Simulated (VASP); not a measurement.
# ScF3: accuracy against cost in the SCF solver and PAW data sets

Aim: find what the SCF solver and PAW data sets change for ScF3, and what they cost. The series runs use LDA. The SCF solver tried: ALGO = Normal; ALGO = Fast; ALGO = VeryFast; ALGO = All; ALGO = Damped; AMIX = 0.1, BMIX = 0.01; AMIX = 0.8; IMIX = 1, AMIX = 0.2. The PAW data sets tried: minimal 64: Sc_sv F; recommended 54: Sc_sv F; gw 64: Sc_sv_GW F_GW; hard 64: Sc_sv F_h; soft 64: Sc_sv F_s. The start is a cell from a database of measured crystal structures.

Calculated with VASP 6.6.1; LDA; plane waves and PAW (Sc_sv, F), in the first sound run; inputs show where later runs differ.

## Step 1: Set-up

Symmetry: Pm-3m, No. 221, cubic system. Conventional cell: a = 4.012 Å, b = 4.012 Å, c = 4.012 Å, α = 90.00°, β = 90.00°, γ = 90.00°. Nearest to Sc lie 6 F at 2.01 Å. Nearest to F lie 2 Sc at 2.01 Å. Farther neighbours and most contacts between anions are not listed.

## Step 2: SCF solver: ALGO = Normal

All solvers should reach one answer; they differ in cycles and robustness. LDA, the lowest rung, knows the local density alone.

The input, INCAR:

```
SYSTEM = ScF3
PREC = Accurate
ENCUT = 520
EDIFF = 1E-06
NELM = 100
ISMEAR = -1
SIGMA = 0.05
LREAL = .FALSE.
ALGO = Normal
GGA = CA
NBANDS = 22
LASPH = .TRUE.
LORBIT = 11
LWAVE = .FALSE.
LCHARG = .FALSE.
KPAR = 4
ISIF = 2
```

The input, POSCAR:

```
ScF3
1.0
    4.0124500000      0.0000000000      0.0000000000
    0.0000000000      4.0124500000      0.0000000000
    0.0000000000      0.0000000000      4.0124500000
Sc F
1 3
Direct
    0.0000000000      0.0000000000      0.0000000000
    0.5000000000      0.0000000000      0.0000000000
    0.0000000000      0.5000000000      0.0000000000
    0.0000000000      0.0000000000      0.5000000000
```

The input, KPOINTS:

```
Automatic mesh
0
Gamma
7 7 7
0 0 0
```

Potentials, in the order of the species: Sc_sv and F (PBE family, release 64).

Run with:

```sh
mpirun -np 4 vasp_std
```

The program printed:

```text
[banner, memory and clock lines left out]
running    4 mpi-ranks, on    1 nodes
 distrk:  each k-point on    1 cores,    4 groups
 distr:  one band on    1 cores,    1 groups

 POSCAR found type information on POSCAR ScF
 POSCAR found :  2 types and       4 ions
|                                                                             |
|               ----> ADVICE to this user running VASP <----                  |
|                                                                             |
|     You enforced a specific xc type in the INCAR file but a different       |
|     [... a line on the potential file left out ...]
|     I HOPE YOU KNOW WHAT YOU ARE DOING!                                     |
|                                                                             |

 LDA part: xc-table for (Slater(with rela. corr.)+CA(PZ))
 , standard interpolation
 POSCAR, INCAR and KPOINTS ok, starting setup
 FFT: planning ... GRIDC
 FFT: planning ... GRID_SOFT
 FFT: planning ... GRID
 WAVECAR not read
 entering main loop
       N       E                     dE             d eps       ncg     rms          rms(c)
DAV:   1     0.420521818854E+03    0.42052E+03   -0.15548E+04   880   0.149E+03
DAV:   2     0.943278951082E+01   -0.41109E+03   -0.39699E+03  1140   0.457E+02
DAV:   3    -0.325879576792E+02   -0.42021E+02   -0.40964E+02  1262   0.164E+02
DAV:   4    -0.338926250186E+02   -0.13047E+01   -0.13030E+01  1142   0.282E+01
DAV:   5    -0.339204514452E+02   -0.27826E-01   -0.27824E-01  1080   0.394E+00    0.163E+01
DAV:   6    -0.298670329566E+02    0.40534E+01   -0.13689E+01  1390   0.503E+01    0.747E+00
DAV:   7    -0.297981766323E+02    0.68856E-01   -0.11687E+00  1204   0.785E+00    0.428E+00
DAV:   8    -0.297493170907E+02    0.48860E-01   -0.39001E-01  1336   0.603E+00    0.101E+00
DAV:   9    -0.297360100925E+02    0.13307E-01   -0.40208E-02  1116   0.157E+00    0.290E-01
DAV:  10    -0.297358662022E+02    0.14389E-03   -0.46837E-03  1110   0.108E+00    0.192E-01
DAV:  11    -0.297355490094E+02    0.31719E-03   -0.54372E-03  1300   0.888E-01    0.111E-01
DAV:  12    -0.297354276992E+02    0.12131E-03   -0.91724E-04  1256   0.489E-01    0.342E-02
DAV:  13    -0.297354160879E+02    0.11611E-04   -0.36732E-05  1176   0.803E-02    0.201E-02
DAV:  14    -0.297354088662E+02    0.72218E-05   -0.32663E-05  1318   0.710E-02    0.223E-03
DAV:  15    -0.297354089059E+02   -0.39704E-07   -0.83705E-07   642   0.109E-02
   1 F= -.29735409E+02 E0= -.29735409E+02  d E =-.515846E-10
```

It took 4.4 s on 4 MPI ranks of AMD EPYC 9R45, shared host; peak memory 0.53 GiB.

Lines that name or quote the potential files are left out of all logs, and their timing lines are given in words.

From OUTCAR (step 2):

```text
ion  position               nearest neighbor table
   1  0.000  0.000  0.000-   2 2.01   3 2.01   4 2.01   4 2.01   3 2.01   2 2.01
   2  0.500  0.000  0.000-   1 2.01   1 2.01
   3  0.000  0.500  0.000-   1 2.01   1 2.01
   4  0.000  0.000  0.500-   1 2.01   1 2.01

  LATTYP: Found a simple cubic cell.
 ALAT       =     4.0124500000

 Subroutine GETGRP returns: Found 48 space group operations
 (whereof 48 operations were pure point group operations)

The static configuration has the point symmetry O_h .

 Found     20 irreducible k-points:

   k-points           NKPTS =     20   k-points in BZ     NKDIM =     20   number of bands    NBANDS=     22

   dimension x,y,z NGX =    30 NGY =   30 NGZ =   30
   dimension x,y,z NGXF=    60 NGYF=   60 NGZF=   60

   ENCUT  =  520.0 eV  38.22 Ry    6.18 a.u.   7.46  7.46  7.46*2*pi/ulx,y,z

   NELECT =      32.0000    total number of electrons

 k-points in reciprocal lattice and weights: Automatic mesh
   0.00000000  0.00000000  0.00000000       0.003
   0.14285714  0.00000000  0.00000000       0.017
   0.28571429  0.00000000  0.00000000       0.017
   0.42857143  0.00000000  0.00000000       0.017
   0.14285714  0.14285714  0.00000000       0.035
   0.28571429  0.14285714  0.00000000       0.070
   0.42857143  0.14285714  0.00000000       0.070
   0.28571429  0.28571429  0.00000000       0.035
   0.42857143  0.28571429  0.00000000       0.070
[...]
0.42857143  0.42857143  0.28571429       0.070
   0.42857143  0.42857143  0.42857143       0.023

 average (electrostatic) potential at core
       1 -50.7720       2 -79.4972       3 -79.4972       4 -79.4972

 E-fermi :  -2.7682

 k-point     1 :       0.0000    0.0000    0.0000
  band No.  band energies     occupation
    ...
     12      -4.4758      2.00000
     13      -4.4758      2.00000
     14      -4.4206      2.00000
     15      -4.4206      2.00000
     16      -4.4206      2.00000
     17       2.2885      0.00000
     18       2.2885      0.00000
     19       2.2885      0.00000
     20       3.7275      0.00000
     21       4.0546      0.00000
    ...

 k-point     2 :       0.1429    0.0000    0.0000
  band No.  band energies     occupation
    ...
     12      -4.5629      2.00000
     13      -4.5629      2.00000
     14      -4.5000      2.00000
     15      -4.4354      2.00000
     16      -4.4354      2.00000
     17       2.2962      0.00000
     18       2.4632      0.00000
     19       2.4632      0.00000
     20       3.9820      0.00000
     21       4.0601      0.00000
    ...

 k-point     3 :       0.2857    0.0000    0.0000
  band No.  band energies     occupation
    ...
     12      -4.7989      2.00000
     13      -4.7989      2.00000
     14      -4.5538      2.00000
     15      -4.4352      2.00000
     16      -4.4352      2.00000
     17       2.3136      0.00000
     18       2.8529      0.00000
     19       2.8529      0.00000
     20       4.0723      0.00000
     21       4.5717      0.00000
    ...

  Total       -0.9942709     -0.9942709     -0.9942709      0.0000000      0.0000000     -0.0000000
  in kB      -24.6596222    -24.6596222    -24.6596222      0.0000000      0.0000000     -0.0000000
  external PRESSURE =     -24.6596222 kB  Pullay stress =       0.0000000 kB

  energy-cutoff  :      520.00
  volume of cell :       64.60
      direct lattice vectors                 reciprocal lattice vectors
     4.012450000  0.000000000  0.000000000     0.249224289  0.000000000  0.000000000
     0.000000000  4.012450000  0.000000000     0.000000000  0.249224289  0.000000000
     0.000000000  0.000000000  4.012450000     0.000000000  0.000000000  0.249224289

 POSITION                                       TOTAL-FORCE (eV/Angst)
 -----------------------------------------------------------------------------------
      0.00000      0.00000      0.00000         0.000000      0.000000      0.000000
      2.00623      0.00000      0.00000         0.000000      0.000000      0.000000
      0.00000      2.00623      0.00000         0.000000      0.000000      0.000000
      0.00000      0.00000      2.00623         0.000000      0.000000      0.000000
 -----------------------------------------------------------------------------------
    total drift:                               -0.000000      0.000000      0.000000

  FREE ENERGIE OF THE ION-ELECTRON SYSTEM (eV)
  ---------------------------------------------------
  free  energy   TOTEN  =       -29.7354089059 eV

  energy  without entropy=      -29.7354089058  energy(sigma->0) =      -29.73540891

 total charge
# of ion       s       p       d       tot
------------------------------------------
    1        2.201   6.276   0.990   9.467
    2        1.728   4.367   0.000   6.095
    3        1.728   4.367   0.000   6.095
    4        1.728   4.367   0.000   6.095
--------------------------------------------------
tot          7.386  19.377   0.990  27.753

[... 3 further parts left out ...]
```

The gap is read on the k-mesh alone, so it is an upper bound where the band edges lie off the mesh. The PAW data sets were made with PBE, though LDA sets exist; this is a small mismatch.

This step gave:

```
SCF cycles                     : 15
electrons                      : 32
bands                          : 22
irreducible k-points           : 20
symmetry operations            : 48
free energy (TOTEN)            : -29.74 eV
Fermi energy                   : -2.768 eV
pressure                       : -2.466 GPa
metallic                       : no
valence top at k               : 0.4286, 0.4286, 0.4286
conduction bottom at k         : 0, 0, 0
least direct gap at k          : 0, 0, 0
gap on the k-mesh              : 6.209 eV
least direct gap on the k-mesh : 6.709 eV
```

The series starts at -7.4339 eV an atom and -2.47 GPa, after 15 cycles in 4.4 s.

## Step 3: SCF solver: ALGO = Fast

Edit INCAR of step 2 so:

```diff
@@ -8,3 +8,3 @@
 LREAL = .FALSE.
-ALGO = Normal
+ALGO = Fast
 GGA = CA
```

POSCAR is that of step 2.

KPOINTS is that of step 2.

Run with:

```sh
mpirun -np 4 vasp_std
```

The program printed:

```text
[banner, memory and clock lines left out]
running    4 mpi-ranks, on    1 nodes
[...]
[... a notice as in an earlier step ...]

 LDA part: xc-table for (Slater(with rela. corr.)+CA(PZ))
 , standard interpolation
 POSCAR, INCAR and KPOINTS ok, starting setup
[...]
entering main loop
       N       E                     dE             d eps       ncg     rms          rms(c)
[... 5 cycles as in an earlier step ...]
RMM:   6    -0.298938741604E+02    0.40266E+01   -0.13038E+01  1104   0.267E+01    0.761E+00
RMM:   7    -0.298081585323E+02    0.85716E-01   -0.13997E+00  1244   0.861E+00    0.399E+00
RMM:   8    -0.297666128659E+02    0.41546E-01   -0.56356E-01  1289   0.644E+00    0.119E+00
RMM:   9    -0.297360927187E+02    0.30520E-01   -0.63488E-02  1190   0.200E+00    0.404E-01
[...]
RMM:  14    -0.297354119305E+02    0.18439E-04   -0.50545E-04  1318   0.162E-01    0.117E-02
RMM:  15    -0.297354085537E+02    0.33768E-05   -0.23194E-05  1115   0.483E-02    0.456E-03
RMM:  16    -0.297354092571E+02   -0.70342E-06   -0.55623E-06   931   0.297E-02
   1 F= -.29735409E+02 E0= -.29735409E+02  d E =-.313517E-10
```

The job ended after 5 s (4 MPI ranks; peak memory 0.52 GiB; 16 s of CPU time).

From OUTCAR (step 3):

```text
  Total       -1.0066465     -1.0066465     -1.0066465      0.0000000      0.0000000     -0.0000000
  in kB      -24.9665577    -24.9665577    -24.9665577      0.0000000      0.0000000     -0.0000000
  external PRESSURE =     -24.9665577 kB  Pullay stress =       0.0000000 kB

 POSITION                                       TOTAL-FORCE (eV/Angst)
 -----------------------------------------------------------------------------------
      0.00000      0.00000      0.00000         0.000000      0.000000      0.000000
      2.00623      0.00000      0.00000         0.000000      0.000000      0.000000
      0.00000      2.00623      0.00000         0.000000      0.000000      0.000000
      0.00000      0.00000      2.00623         0.000000      0.000000      0.000000
 -----------------------------------------------------------------------------------
    total drift:                                0.000000      0.000000      0.000000

  FREE ENERGIE OF THE ION-ELECTRON SYSTEM (eV)
  ---------------------------------------------------
  free  energy   TOTEN  =       -29.7354092571 eV

  energy  without entropy=      -29.7354092571  energy(sigma->0) =      -29.73540926

[... 2 parts as in an earlier step ...]

[... 1 further part left out ...]
[key lines of the parts left out:]
E-fermi :  -2.7412
```

Against the first of the series the energy stays within 0.01 meV an atom; the pressure moves by -0.03 GPa, after 16 cycles in 5 s.

## Step 4: SCF solver: ALGO = VeryFast

Edit INCAR of step 3 so:

```diff
@@ -8,3 +8,3 @@
 LREAL = .FALSE.
-ALGO = Fast
+ALGO = VeryFast
 GGA = CA
```

POSCAR is that of step 3.

KPOINTS is that of step 3.

Run with:

```sh
mpirun -np 4 vasp_std
```

The program printed:

```text
[... set-up lines as in an earlier step ...]
 entering main loop
       N       E                     dE             d eps       ncg     rms          rms(c)
RMM:   1     0.535148156115E+03    0.53515E+03   -0.12426E+04   440   0.133E+03
RMM:   2     0.117950824513E+03   -0.41720E+03   -0.41901E+03   440   0.421E+02
RMM:   3     0.961222139920E+02   -0.21829E+02   -0.64846E+02   440   0.313E+02
RMM:   4     0.431578497325E+02   -0.52964E+02   -0.34888E+02   440   0.325E+02
[...]
RMM:  20    -0.297354057661E+02    0.19692E-03   -0.58363E-04  1322   0.194E-01    0.211E-02
RMM:  21    -0.297354079644E+02   -0.21983E-05   -0.84765E-05  1333   0.784E-02    0.254E-03
RMM:  22    -0.297354088322E+02   -0.86783E-06   -0.60278E-06   977   0.261E-02
   1 F= -.29735409E+02 E0= -.29735409E+02  d E =-.170811E-10
```

Wall time 5.8 s (4 MPI ranks); peak memory 0.51 GiB.

From OUTCAR (step 4):

```text
  Total       -0.9894194     -0.9894194     -0.9894194     -0.0000000     -0.0000000     -0.0000000
  in kB      -24.5392952    -24.5392952    -24.5392952     -0.0000000     -0.0000000     -0.0000000
  external PRESSURE =     -24.5392952 kB  Pullay stress =       0.0000000 kB

  FREE ENERGIE OF THE ION-ELECTRON SYSTEM (eV)
  ---------------------------------------------------
  free  energy   TOTEN  =       -29.7354088322 eV

  energy  without entropy=      -29.7354088322  energy(sigma->0) =      -29.73540883

[... 3 parts as in an earlier step ...]

[... 1 further part left out ...]
[key lines of the parts left out:]
E-fermi :  -2.7103
```

Against the first of the series the energy stays within 0.01 meV an atom; the pressure moves by +0.01 GPa, after 22 cycles in 5.8 s.

## Step 5: SCF solver: ALGO = All

Edit INCAR of step 4 so:

```diff
@@ -8,3 +8,3 @@
 LREAL = .FALSE.
-ALGO = VeryFast
+ALGO = All
 GGA = CA
```

POSCAR is that of step 4.

KPOINTS is that of step 4.

Run with:

```sh
mpirun -np 4 vasp_std
```

The program printed:

```text
[... set-up lines as in an earlier step ...]
 entering main loop
       N       E                     dE             d eps       ncg     rms           ort
DAV:   1     0.420521818854E+03    0.42052E+03   -0.16864E+04   440   0.157E+03
DAV:   2     0.943278951082E+01   -0.41109E+03   -0.39699E+03   440   0.457E+02
DAV:   3    -0.325879576792E+02   -0.42021E+02   -0.40964E+02   440   0.164E+02
DAV:   4    -0.338926250186E+02   -0.13047E+01   -0.13030E+01   440   0.282E+01
DAV:   5    -0.339204514452E+02   -0.27826E-01   -0.27824E-01   440   0.394E+00
SDA:   6    -0.233063074892E+02    0.10614E+02   -0.27824E-01   440   0.419E+02   0.000E+00
 gam= 0.000 g(H,U,f)=  0.368E+02 0.510E+01 0.364E-12 ort(H,U,f) = 0.000E+00 0.000E+00 0.000E+00
 gam= 0.000 trial= 0.400  step=  0.2443 mean=  0.4000
CGA:   7    -0.285081119798E+02   -0.52018E+01   -0.51146E+01   440   0.366E+01   0.189E+00
 gam= 0.088 g(H,U,f)=  0.281E+01 0.853E+00 0.429E-13 ort(H,U,f) =-0.216E+01 0.235E+01 0.112E-12
 gam= 0.088 trial= 0.384  step=  0.3659 mean=  0.3844
[...]
gam= 0.343 trial= 0.415  step=  0.5092 mean=  0.4145
CGA:  18    -0.297353905007E+02   -0.35678E-04   -0.35677E-04   440   0.489E-04  -0.287E-07
 gam= 0.349 g(H,U,f)=  0.482E-04 0.703E-06 0.141E-19 ort(H,U,f) = 0.760E-06-0.788E-06-0.353E-19
 gam= 0.349 trial= 0.424  step=  0.5010 mean=  0.4240
CGA:  19    -0.297354027455E+02   -0.12245E-04   -0.12246E-04   440   0.142E-04  -0.566E-07
 gam= 0.290 g(H,U,f)=  0.132E-04 0.962E-06 0.952E-20 ort(H,U,f) =-0.337E-06 0.280E-06 0.204E-20
 gam= 0.290 trial= 0.432  step=  0.5557 mean=  0.4317
CGA:  20    -0.297354066833E+02   -0.39378E-05   -0.39398E-05   440   0.539E-05  -0.291E-07
 gam= 0.380 g(H,U,f)=  0.506E-05 0.330E-06 0.198E-20 ort(H,U,f) =-0.621E-06 0.592E-06 0.659E-20
 gam= 0.380 trial= 0.444  step=  0.5545 mean=  0.4441
CGA:  21    -0.297354081751E+02   -0.14917E-05   -0.14924E-05   440   0.170E-05  -0.793E-08
 gam= 0.314 g(H,U,f)=  0.168E-05 0.124E-07 0.166E-18 ort(H,U,f) =-0.945E-07 0.866E-07 0.197E-17
 gam= 0.314 trial= 0.455  step=  0.5832 mean=  0.4551
CGA:  22    -0.297354086687E+02   -0.49367E-06   -0.49363E-06   440   0.600E-06   0.326E-09
 gam= 0.354 g(H,U,f)=  0.595E-06 0.458E-08 0.475E-22 ort(H,U,f) = 0.147E-07-0.144E-07 0.146E-21
 gam= 0.354 trial= 0.468  step=  0.5776 mean=  0.4679
 final diagonalization occupied
   1 F= -.29735409E+02 E0= -.29735409E+02  d E =-.147556E-10
```

Wall time 5.8 s (4 MPI ranks); peak memory 0.58 GiB.

OUTCAR, selected parts (step 5):

```text
  Total       -0.9887037     -0.9887037     -0.9887037     -0.0000000     -0.0000000      0.0000000
  in kB      -24.5215460    -24.5215460    -24.5215460     -0.0000000     -0.0000000      0.0000000
  external PRESSURE =     -24.5215460 kB  Pullay stress =       0.0000000 kB

  FREE ENERGIE OF THE ION-ELECTRON SYSTEM (eV)
  ---------------------------------------------------
  free  energy   TOTEN  =       -29.7354086687 eV

  energy  without entropy=      -29.7354086687  energy(sigma->0) =      -29.73540867

[... 3 parts as in an earlier step ...]

[... 1 further part left out ...]
[key lines of the parts left out:]
E-fermi :  -2.7032
```

Against the first of the series the energy stays within 0.01 meV an atom; the pressure moves by +0.01 GPa, after 22 cycles in 5.8 s.

## Step 6: SCF solver: ALGO = Damped

Edit INCAR of step 5 so:

```diff
@@ -8,3 +8,3 @@
 LREAL = .FALSE.
-ALGO = All
+ALGO = Damped
 GGA = CA
```

POSCAR is that of step 5.

KPOINTS is that of step 5.

Run with:

```sh
mpirun -np 4 vasp_std
```

The program printed:

```text
[... set-up lines as in an earlier step ...]
 entering main loop
       N       E                     dE             d eps       ncg     rms           ort
DAV:   1     0.654920765811E+03    0.65492E+03   -0.14557E+04   440   0.157E+03
DAV:   2     0.114948218928E+03   -0.53997E+03   -0.50513E+03   440   0.539E+02
DAV:   3    -0.108496204010E+02   -0.12580E+03   -0.11685E+03   440   0.270E+02
DAV:   4    -0.306081732481E+02   -0.19759E+02   -0.18416E+02   440   0.102E+02
[...]
DMP:  22    -0.297354069834E+02   -0.26433E-05   -0.24123E-05   440   0.568E-05   0.908E-06
DMP:  23    -0.297354083010E+02   -0.13176E-05   -0.67803E-06   440   0.148E-05   0.557E-06
DMP:  24    -0.297354086240E+02   -0.32301E-06   -0.31270E-06   440   0.812E-06  -0.802E-07
 final diagonalization occupied
   1 F= -.29735409E+02 E0= -.29735409E+02  d E =-.148679E-10
```

Run time: 5 s. Hardware: 4 MPI ranks; peak memory 0.59 GiB; 16 s of CPU time.

OUTCAR, selected parts (step 6):

```text
  Total       -0.9934041     -0.9934041     -0.9934041     -0.0000000     -0.0000000      0.0000000
  in kB      -24.6381242    -24.6381242    -24.6381242     -0.0000000     -0.0000000      0.0000000
  external PRESSURE =     -24.6381242 kB  Pullay stress =       0.0000000 kB

  FREE ENERGIE OF THE ION-ELECTRON SYSTEM (eV)
  ---------------------------------------------------
  free  energy   TOTEN  =       -29.7354086240 eV

  energy  without entropy=      -29.7354086240  energy(sigma->0) =      -29.73540862

[... 3 parts as in an earlier step ...]

[... 1 further part left out ...]
[key lines of the parts left out:]
E-fermi :  -2.7035
```

Against the first of the series the energy stays within 0.01 meV an atom and the pressure within 0.01 GPa, after 24 cycles in 5 s.

(Part 1 of 2 ends here.)

[Lines on the potential files, build, host, timing and source positions are cut from VASP's logs without a mark.]

[Logs are printed without paths, hosts, clocks, repeated set-up lines and the standing remarks that a program may print on its own settings, such as how far it seeks lower states.]

[Hosts, paths, dates, database ids (printed as entryN), source tags and the programs' standing remarks are cut or masked in the printed files.]

[A measured line is paired with the nearest computed mode of its activity, which favours agreement.]

[In band tables of VASP the shares of atoms and orbitals are scaled to a sum of 1 inside the atoms' spheres.]
